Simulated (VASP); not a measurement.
# MgV2O6 (C2/m) in VASP: further runs

MgV2O6 is run at these levels: PBEsol; tasks: single point.

Program: VASP 6.6.1. These are calculated values, not measurements. Logs are shortened: lines on timing, memory, paths and dates and some standing lists are left out, and cuts for length are marked.

### 1 The cell of the first run

The structure is monoclinic, space group C2/m (No. 12). The conventional cell has a = 9.338 Å, b = 3.448 Å, c = 6.802 Å, α = 90.00°, β = 111.03°, γ = 90.00°. Within 2.7 Å of Mg (site symmetry 2/m) lie 6 O at 2.03 to 2.18 Å. V (site symmetry m) has 5 O at 1.66 to 2.12 Å within 2.2 Å. O (site symmetry m) has 1 V at 1.66 Å and 1 Mg at 2.03 Å within 2.2 Å. O (site symmetry m) has 3 V at 1.84 to 2.12 Å and 2 O at 2.35 Å within 2.4 Å. Within 2.2 Å of O (site symmetry m) lie 1 V at 1.67 Å and 2 Mg at 2.18 Å.

### 2 Single point, PBEsol (11.36 Å³/atom)

The input, INCAR:

```
  PREC = Accurate
  ENCUT = 520
  EDIFF = 1E-7
  ISMEAR = 0
  SIGMA = 0.02
  LREAL = F
  LASPH = T
  NELM = 60
  ALGO = Normal
  ISIF = 2
  LWAVE = F
  LCHARG = T
  GGA = PS
  LELF = T
  LVHAR = T
  NBANDS = 42
```

The input, KPOINTS:

```
regular mesh
0
Gamma
  8 8 4
```

The input, POSCAR:

```
MgV2O6
1.0
    4.6690826070     -1.7238959573      0.0263393776
    4.6690826070      1.7238959573      0.0263393776
   -2.4766922888      0.0000000000      6.3346822570
Mg V O
1 2 6
Direct
    0.0000000000      0.0000000000      0.0000000000
    0.8019341534      0.8019341534      0.3394854533
    0.1980658466      0.1980658466      0.6605145467
    0.9555461153      0.9555461153      0.2717618830
    0.0444538847      0.0444538847      0.7282381170
    0.6940719201      0.6940719201      0.5651909295
    0.3059280799      0.3059280799      0.4348090705
    0.6495271157      0.6495271157      0.1154117278
    0.3504728843      0.3504728843      0.8845882722
```

Potentials or basis: VASP PAW PBE potentials, release 64 (Mg, V_sv, O).

The run is started by

```
$ cat potpaw_PBE.64/Mg/POTCAR potpaw_PBE.64/V_sv/POTCAR potpaw_PBE.64/O/POTCAR > POTCAR
$ mpirun -np 1 vasp_std > vasp.out
```

OUTCAR:

```text
PREC = Accurate
   ENCUT = 520
   EDIFF = 1E-7
   ISMEAR = 0
   LREAL = F
   LASPH = T
   NELM = 60
   ISIF = 2
   GGA = PS

 ion  position               nearest neighbor table
   1  0.000  0.000  0.000-   4 2.03   5 2.03   8 2.18   8 2.18   9 2.18   9 2.18
   2  0.802  0.802  0.339-   4 1.66   8 1.67   7 1.84   7 1.84   6 2.12
   3  0.198  0.198  0.661-   5 1.66   9 1.67   6 1.84   6 1.84   7 2.12
   4  0.956  0.956  0.272-   2 1.66   1 2.03
   5  0.044  0.044  0.728-   3 1.66   1 2.03
   6  0.694  0.694  0.565-   3 1.84   3 1.84   2 2.12
   7  0.306  0.306  0.435-   2 1.84   2 1.84   3 2.12
   8  0.650  0.650  0.115-   2 1.67   1 2.18   1 2.18
   9  0.350  0.350  0.885-   3 1.67   1 2.18   1 2.18

  LATTYP: Found a base centered monoclinic cell.
 ALAT       =     9.3383137994
 B/A-ratio  =     0.3692092586
 C/A-ratio  =     0.7283576668
 COS(beta)  =    -0.3588723819

  Lattice vectors:

 A1 = (   4.6690826070,  -1.7238959573,   0.0263393776)
 A2 = (   4.6690826070,   1.7238959573,   0.0263393776)
 A3 = (  -2.4766922888,   0.0000000000,   6.3346822570)

Analysis of symmetry for initial positions (statically):
=====================================================================
 Subroutine PRICEL returns:
 Original cell was already a primitive cell.

 Routine SETGRP: Setting up the symmetry group for a
 base centered monoclinic supercell.

 Subroutine GETGRP returns: Found  4 space group operations
 (whereof  4 operations were pure point group operations)
 out of a pool of  4 trial point group operations.

The static configuration has the point symmetry C_2h.

Analysis of symmetry for dynamics (positions and initial velocities):
=====================================================================
 Subroutine PRICEL returns:
 Original cell was already a primitive cell.

 Routine SETGRP: Setting up the symmetry group for a
 base centered monoclinic supercell.

 Subroutine GETGRP returns: Found  4 space group operations
 (whereof  4 operations were pure point group operations)
 out of a pool of  4 trial point group operations.

The dynamic configuration has the point symmetry C_2h.

 Subroutine INISYM returns: Found  4 space group operations
 (whereof  4 operations are pure point group operations),
 and found     1 'primitive' translations

----------------------------------------------------------------------------------------

                                     Primitive cell

  volume of cell :     102.2008

  direct lattice vectors                    reciprocal lattice vectors
     4.669082607 -1.723895957  0.026339378     0.106851749 -0.290040706  0.041776192
     4.669082607  1.723895957  0.026339378     0.106851749  0.290040706  0.041776192
    -2.476692289  0.000000000  6.334682257    -0.000888571  0.000000000  0.157513707

  length of vectors
     4.977232507  4.977232507  6.801632450     0.311907290  0.311907290  0.157516213

  position of ions in fractional coordinates (direct lattice)
     0.000000000  0.000000000  0.000000000
     0.801934153  0.801934153  0.339485453
     0.198065847  0.198065847  0.660514547
     0.955546115  0.955546115  0.271761883
     0.044453885  0.044453885  0.728238117
     0.694071920  0.694071920  0.565190929
     0.305928080  0.305928080  0.434809071
     0.649527116  0.649527116  0.115411728
     0.350472884  0.350472884  0.884588272

  ion indices of the primitive-cell ions
   primitive index   ion index
                 1           1
                 2           2
                 3           3
                 4           4
                 5           5
                 6           6
                 7           7
                 8           8
                 9           9

----------------------------------------------------------------------------------------

 KPOINTS: regular mesh

Automatic generation of k-mesh.
 Grid dimensions read from file:
 generate k-points for:    8    8    4

 Generating k-lattice:

  Cartesian coordinates                     Fractional coordinates (reciprocal lattice)
     0.013356469 -0.036255088  0.005222024     0.125000000  0.000000000  0.000000000
     0.013356469  0.036255088  0.005222024     0.000000000  0.125000000  0.000000000
    -0.000222143  0.000000000  0.039378427     0.000000000  0.000000000  0.250000000

  Length of vectors
     0.038988411  0.038988411  0.039379053

  Shift w.r.t. Gamma in fractional coordinates (k-lattice)
     0.000000000  0.000000000  0.000000000

 Subroutine IBZKPT returns following result:
 ===========================================

 Found     78 irreducible k-points:

 Following reciprocal coordinates:
            Coordinates               Weight
  0.000000  0.000000  0.000000      1.000000
  0.125000 -0.000000  0.000000      4.000000
  0.250000 -0.000000  0.000000      4.000000
  0.375000  0.000000  0.000000      4.000000
  0.500000 -0.000000  0.000000      2.000000
  0.125000  0.125000  0.000000      2.000000
[... 16 lines left out ...]
  0.125000 -0.000000  0.250000      4.000000
  0.250000 -0.000000  0.250000      4.000000
 [... further k-points ...]
   k-points           NKPTS =     78   k-points in BZ     NKDIM =     78   number of bands    NBANDS=     42
   number of dos      NEDOS =    301   number of ions     NIONS =      9
   total plane-waves  NPLWV =  86400
   dimension x,y,z NGX =    40 NGY =   40 NGZ =   54
   dimension x,y,z NGXF=    80 NGYF=   80 NGZF=  108
   ions per type =               1   2   6
   NGX,Y,Z   is equivalent  to a cutoff of  13.36, 13.36, 13.20 a.u.
   NGXF,Y,Z  is equivalent  to a cutoff of  26.72, 26.72, 26.40 a.u.
 SYSTEM =  unknown system
   PREC   = accura    normal or accurate (medium, high low for compatibility)
   ISTART =      0    job   : 0-new  1-cont  2-samecut
   ICHARG =      2    charge: 1-file 2-atom 10-const
   ISPIN  =      1    spin polarized calculation?
   LNONCOLLINEAR =      F non collinear calculations
   LSORBIT =      F    spin-orbit coupling
   LASPH  =      T    aspherical Exc in radial PAW
   ENCUT  =  520.0 eV  38.22 Ry    6.18 a.u.   9.25  9.25 12.65*2*pi/ulx,y,z
   NELM   =     60;   NELMIN=  2; NELMDL= -5     # of ELM steps
   EDIFF  = 0.1E-06   stopping-criterion for ELM
   LREAL  =      F    real-space projection
   EDIFFG = 0.1E-05   stopping-criterion for IOM
   NSW    =      0    number of steps for IOM
   IBRION =     -1    ionic relax: 0-MD 1-quasi-New 2-CG
   NFREE  =      0    steps in history (QN), initial steepest desc. (CG)
   ISIF   =      2    stress and relaxation
   ISYM   =      2    0-nonsym 1-usesym 2-fastsym
   POTIM  = 0.5000    time-step for ionic-motion
   TEBEG  =    0.0;   TEEND  =   0.0 temperature during run
   PSTRESS=    0.0 pullay stress
   NELECT =      64.0000    total number of electrons
   NUPDOWN=      -1.0000    fix difference up-down
   EMIN   =  10.00;   EMAX   =-10.00  energy-range for DOS
   EFERMI =   0.00;   METHOD = LEGACY
   ISMEAR =     0;   SIGMA  =   0.02  broadening in eV -4-tet -1-fermi 0-gaus
   EFERMI_NEDOS =   21; number of points for ismear=-14 and -15
   IALGO  =     38    algorithm
   IMIX   =      4    mixing-type and parameters
     AMIX     =   0.40;   BMIX     =  1.00
     AMIX_MAG =   1.60;   BMIX_MAG =  1.00
  volume/ion in A,a.u.               =      11.36        76.63
  Fermi-wavevector in a.u.,A,eV,Ry     =   1.400608  2.646766 26.690603  1.961704
  Thomas-Fermi vector in A             =   2.523552
   LORBIT       =      0    0 simple, 1 ext, 2 COOP (PROOUT), +10 PAW based schemes
   GGA     = PS    functional components
   LHFCALC =     F    Hartree Fock is set to
   AEXX    =    0.0000 exact exchange contribution
   IVDW    =     0    specifies the selected vdW correction
   LEPSILON=     F    determine dielectric tensor
   LRPA    =     F    only Hartree local field effects (RPA)
 non-spin polarized calculation
 Gauss-broadening in eV      SIGMA  =   0.02
  energy-cutoff  :      520.00
  volume of cell :      102.20
 maximum number of plane-waves:      2774
 NGX is ok and might be reduce to    40
   NGX = 19   NGY = 19   NGZ = 25

 number of electron      64.0000004 magnetization

 Free energy of the ion-electron system (eV)
  ---------------------------------------------------
  ext. energy  EPLUGINS =         0.00000000
  ---------------------------------------------------
  free energy    TOTEN  =       -74.55093338 eV

  energy without entropy =      -74.55093338  energy(sigma->0) =      -74.55093338

 E-fermi :   2.0272     XC(G=0): -10.6964

 val. band max:        1.9095017231   @ k =   0.5000  -0.0000   0.5000
 cond. band min:       4.5967869248   @ k =   0.5000   0.1250   0.5000
 fundamental gap:      2.6872852017
 Fermi energy:         2.0271655255

 k-point     1 :       0.0000    0.0000    0.0000
  band No.  band energies     occupation
      1     -61.7899      2.00000
      2     -61.7805      2.00000
      3     -35.9125      2.00000
      4     -35.9045      2.00000
      5     -35.8529      2.00000
      6     -35.7692      2.00000
[... 34 lines left out ...]
     41       7.8900      0.00000
     42       8.3180      0.00000

 k-point     2 :       0.1250   -0.0000    0.0000
  band No.  band energies     occupation
      1     -61.7890      2.00000
      2     -61.7803      2.00000
      3     -35.9122      2.00000
      4     -35.9034      2.00000
      5     -35.8518      2.00000
      6     -35.7769      2.00000
[... 34 lines left out ...]
     41       7.8384      0.00000
     42       8.5065      0.00000

 k-point     3 :       0.2500   -0.0000    0.0000
  band No.  band energies     occupation
      1     -61.7867      2.00000
      2     -61.7801      2.00000
      3     -35.9113      2.00000
      4     -35.9009      2.00000
      5     -35.8505      2.00000
      6     -35.8038      2.00000
[... 34 lines left out ...]
     41       7.7162      0.00000
     42       8.6378      0.00000

 k-point     4 :       0.3750    0.0000    0.0000
  band No.  band energies     occupation
      1     -61.7839      2.00000
      2     -61.7803      2.00000
      3     -35.9102      2.00000
      4     -35.8985      2.00000
      5     -35.8530      2.00000
      6     -35.8351      2.00000
[... 844 lines left out ...]
     41       7.7658      0.00000
     42       8.3840      0.00000

 k-point    23 :       0.1250   -0.0000    0.2500
  band No.  band energies     occupation
      1     -61.7890      2.00000
      2     -61.7804      2.00000
      3     -35.9119      2.00000
      4     -35.9036      2.00000
      5     -35.8517      2.00000
      6     -35.7770      2.00000
[... 34 lines left out ...]
     41       7.7473      0.00000
     42       8.5311      0.00000

 k-point    24 :       0.2500   -0.0000    0.2500
  band No.  band energies     occupation
      1     -61.7867      2.00000
      2     -61.7801      2.00000
      3     -35.9112      2.00000
      4     -35.9011      2.00000
      5     -35.8505      2.00000
      6     -35.8039      2.00000
[... 34 lines left out ...]
     41       7.6933      0.00000
     42       8.6345      0.00000

 [... further k-points ...]

------------------------ aborting loop because EDIFF is reached ----------------------------------------

  FORCE on cell =-STRESS in cart. coord.  units (eV):
  Direction    XX          YY          ZZ          XY          YZ          ZX
  --------------------------------------------------------------------------------------
  -------------------------------------------------------------------------------------
  Total        0.4188963     -0.1425852      0.1121953      0.0000000      0.0000000      0.0848524
  in kB        6.5669369     -2.2352740      1.7588594      0.0000000      0.0000000      1.3302106
  external PRESSURE =       2.0301741 kB  Pullay stress =       0.0000000 kB

 VOLUME and BASIS-vectors are now :
 -----------------------------------------------------------------------------
  energy-cutoff  :      520.00
  volume of cell :      102.20
      direct lattice vectors                 reciprocal lattice vectors
     4.669082607 -1.723895957  0.026339378     0.106851749 -0.290040706  0.041776192
     4.669082607  1.723895957  0.026339378     0.106851749  0.290040706  0.041776192
    -2.476692289  0.000000000  6.334682257    -0.000888571  0.000000000  0.157513707

 POSITION                                       TOTAL-FORCE (eV/Angst)
 -----------------------------------------------------------------------------------
      0.00000      0.00000      0.00000         0.000000      0.000000      0.000000
      6.64779      0.00000      2.19278        -0.081825      0.000000      0.201006
      0.21368      0.00000      4.19458         0.081825      0.000000     -0.201006
      8.24998      0.00000      1.77186         0.223277      0.000000     -0.085565
     -1.38850      0.00000      4.61550        -0.223277      0.000000      0.085565
      5.08155      0.00000      3.61687         0.000683      0.000000     -0.020056
      1.77992      0.00000      2.77049        -0.000683      0.000000      0.020056
      5.77955      0.00000      0.76531        -0.118693      0.000000     -0.180882
      1.08192      0.00000      5.62205         0.118693      0.000000      0.180882
 -----------------------------------------------------------------------------------
    total drift:                                0.000000     -0.000000      0.000000

  FREE ENERGIE OF THE ION-ELECTRON SYSTEM (eV)
  ---------------------------------------------------
  free  energy   TOTEN  =       -74.5509333765 eV

  energy  without entropy=      -74.5509333765  energy(sigma->0) =      -74.55093338
```

It took 6.8 min on 1 thread of Intel Xeon 6975P-C (Granite Rapids), shared host; peak memory 0.49 GiB.

What came out:

```
Free energy            : -74.5509 eV
Pressure               : 0.2 GPa
Largest force          : 0.239 eV/Å
Band gap on the k mesh : 2.69 eV (least direct gap 2.73 eV)
```

Forces in eV/Å, atoms in the order of the input:
```
Mg   0.000  0.000  0.000
V   -0.082  0.000  0.201
V    0.082  0.000 -0.201
O    0.223  0.000 -0.086
O   -0.223  0.000  0.086
O    0.001  0.000 -0.020
O   -0.001  0.000  0.020
O   -0.119  0.000 -0.181
O    0.119  0.000  0.181
```

Caveat: the PAW data sets were made with another functional, which shifts forces and pressure a little. A k mesh can miss the band edges.

### 3 Single point, PBEsol (11.69 Å³/atom)

This run uses another cell than the first one, of 11.69 Å³/atom.

The input, INCAR:

```
SYSTEM = MgV2O6
PREC     = Accurate       ! precision mode
ENCUT    = 520            ! plane-wave cutoff, eV
EDIFF    = 1E-7           ! SCF threshold, eV
ISMEAR   = 0              ! smearing method
SIGMA    = 0.02           ! smearing width, eV
LREAL    = .FALSE.        ! projectors in reciprocal space
LASPH    = .TRUE.         ! aspherical terms in the spheres
NELM     = 60             ! most SCF steps
ALGO     = Normal         ! electronic algorithm
ISIF     = 2              ! what is computed and relaxed
LWAVE    = .FALSE.        ! write WAVECAR
LCHARG   = .FALSE.        ! write CHGCAR
GGA      = PS             ! functional
NBANDS   = 42             ! bands
```

The input, KPOINTS:

```
Automatic mesh
0
G
  8 8 4
  0 0 0
```

The input, POSCAR:

```
MgV2O6
1.0
    4.6927117766     -1.7266026551      0.1072716159
    4.6927117766      1.7266026551      0.1072716159
   -2.3799950739      0.0000000000      6.4360721902
Mg V O
1 2 6
Direct
    0.0000000000      0.0000000000      0.0000000000
    0.7929343142      0.7929343142      0.3320832803
    0.2070656858      0.2070656858      0.6679167197
    0.9454399123      0.9454399123      0.2625267484
    0.0545600877      0.0545600877      0.7374732516
    0.7009565602      0.7009565602      0.5718354180
    0.2990434398      0.2990434398      0.4281645820
    0.6447730016      0.6447730016      0.1161540046
    0.3552269984      0.3552269984      0.8838459954
```

Potentials or basis: VASP PAW PBE potentials, release 64 (Mg, V_sv, O).

The run is started by

```
$ cat potpaw_PBE.64/Mg/POTCAR potpaw_PBE.64/V_sv/POTCAR potpaw_PBE.64/O/POTCAR > POTCAR
$ mpirun -np 1 vasp_std > vasp.out
```

It took 6.7 min on 1 thread of Intel Xeon 6975P-C (Granite Rapids), shared host; peak memory 0.48 GiB.

Results (log left out):

```
Free energy            : -74.5405 eV
Pressure               : 0.3 GPa
Largest force          : 0.252 eV/Å
Band gap on the k mesh : 2.73 eV (least direct gap 2.77 eV)
```

Forces on the atoms (eV/Å):
```
Mg   0.000  0.000  0.000
V   -0.091  0.000  0.199
V    0.091  0.000 -0.199
O    0.236  0.000 -0.087
O   -0.236  0.000  0.087
O   -0.001  0.000 -0.018
O    0.001  0.000  0.018
O   -0.118  0.000 -0.179
O    0.118  0.000  0.179
```

Stress tensor (GPa, compression positive):
```
 0.78  0.00  0.12
 0.00 -0.10  0.00
 0.12  0.00  0.28
```

Levels at points of the mesh, in eV from the valence-band top:
```csv
k point,band 29,band 30,band 31,band 32,band 33,band 34,band 35,band 36
"(0.00, 0.00, 0.00)",-0.98,-0.76,-0.73,-0.28,3.02,3.15,3.83,4.04
"(0.50, 0.00, 0.00)",-0.79,-0.51,-0.25,-0.23,2.73,2.82,3.39,3.61
"(0.50, 0.50, 0.00)",-1.06,-0.89,-0.39,-0.20,3.05,3.25,3.64,3.89
"(0.00, 0.00, 0.50)",-0.88,-0.85,-0.66,-0.20,2.93,3.24,3.60,4.12
"(0.50, 0.00, 0.50)",-0.95,-0.68,-0.50,0.00,2.77,2.86,3.29,3.53
"(0.50, 0.50, 0.50)",-1.28,-0.89,-0.60,-0.17,3.12,3.19,3.50,3.94
```

Caveat: the PAW data sets were made with another functional, which shifts forces and pressure a little. A k mesh can miss the band edges.
